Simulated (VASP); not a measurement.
# MgS: X-ray absorption by the Bethe-Salpeter equation

MgS, Fm-3m (no. 225), 2 atoms in the cell. PBE, X-ray absorption, Bethe-Salpeter equation; PAW potentials Mg_GW, S_GW (PBE set).

| ANTIRES | LADDER | LHARTREE | Onset on the program's own scale (eV) | Main peak above the onset (eV) | Time (s) |
|---|---|---|---|---|---|
| 0 | F | F | 1267.8 | 4.6 | 24 |
| 0 | F | default | 1267.8 | 4.6 | 28 |
| 0 | default | default | 1266.4 | 4.6 | 38 |
| 2 | default | default | 1266.4 | 4.6 | 44 |

Limits: The mesh equals 4 x 4 x 4 on the small cell, too coarse for the fine shape.

## Input of the first row

INCAR.step1:
```
ALGO = Normal ; EDIFF = 1E-8
ENCUT = 300 ; GGA = PE
ISMEAR = 0 ; LASPH = T
LCHARG = F ; LWAVE = T
PREC = Normal ; SIGMA = 0.01
```

INCAR.step2, as INCAR.step1 but for:
```
- ALGO = Normal
+ ALGO = Exact
+ ISTART = 1
+ LOPTICS = T
+ NBANDS = 64
+ NELM = 1
```

INCAR.step3:
```
ALGO = EVGW0 ; EDIFF = 1E-8
ENCUT = 300 ; ENCUTGW = 150
GGA = PE ; ISMEAR = 0
ISTART = 1 ; KPAR = 4
LASPH = T ; LCHARG = F
LWAVE = T ; NBANDS = 64
NBANDSGW = 24 ; NELMGW = 1
NOMEGA = 48 ; PREC = Normal
PRECFOCK = Fast ; SIGMA = 0.01
```

INCAR.step4:
```
ALGO = BSE ; ANTIRES = 0
CH_AMPLIFICATION = 1000.0 ; CLL = 0
CLN = 1 ; CLNT = 1
CSHIFT = 0.3 ; EDIFF = 1E-8
ENCUT = 300 ; ENCUTGW = 150
GGA = PE ; ICORELEVEL = 2
ISMEAR = 0 ; ISTART = 1
LADDER = F ; LASPH = T
LCHARG = F ; LHARTREE = F
LWAVE = F ; NBANDS = 64
NBANDSO = 0 ; NBANDSV = 12
PREC = Normal ; PRECFOCK = Fast
SIGMA = 0.01
```

KPOINTS:
```
k-points
0
Gamma
  4 4 4
```

POSCAR:
```
MgS
1.0
    0.0000000000      2.6016500000      2.6016500000
    2.6016500000      0.0000000000      2.6016500000
    2.6016500000      2.6016500000      0.0000000000
Mg S
1 1
Direct
    0.0000000000      0.0000000000      0.0000000000
    0.5000000000      0.5000000000      0.5000000000
```

Commands (each step's output is kept before the next begins):
```
cat potpaw_PBE.64/Mg_GW/POTCAR potpaw_PBE.64/S_GW/POTCAR > POTCAR
cp INCAR.step1 INCAR
mpirun -np 4 vasp_std > vasp.out
cp INCAR.step2 INCAR
mpirun -np 4 vasp_std > vasp.out
cp INCAR.step3 INCAR
mpirun -np 4 vasp_std > vasp.out
cp INCAR.step4 INCAR
mpirun -np 4 vasp_std > vasp.out
```

Changes of the last row against the first:
```
(step 4)
- ANTIRES = 0
- LADDER = False
- LHARTREE = False
+ ANTIRES = 2
```

VASP 6.6.1 took 24 s on 4 cores (Intel Xeon Platinum 8259CL @ 2.50GHz (Skylake/Cascade Lake)), a shared host.
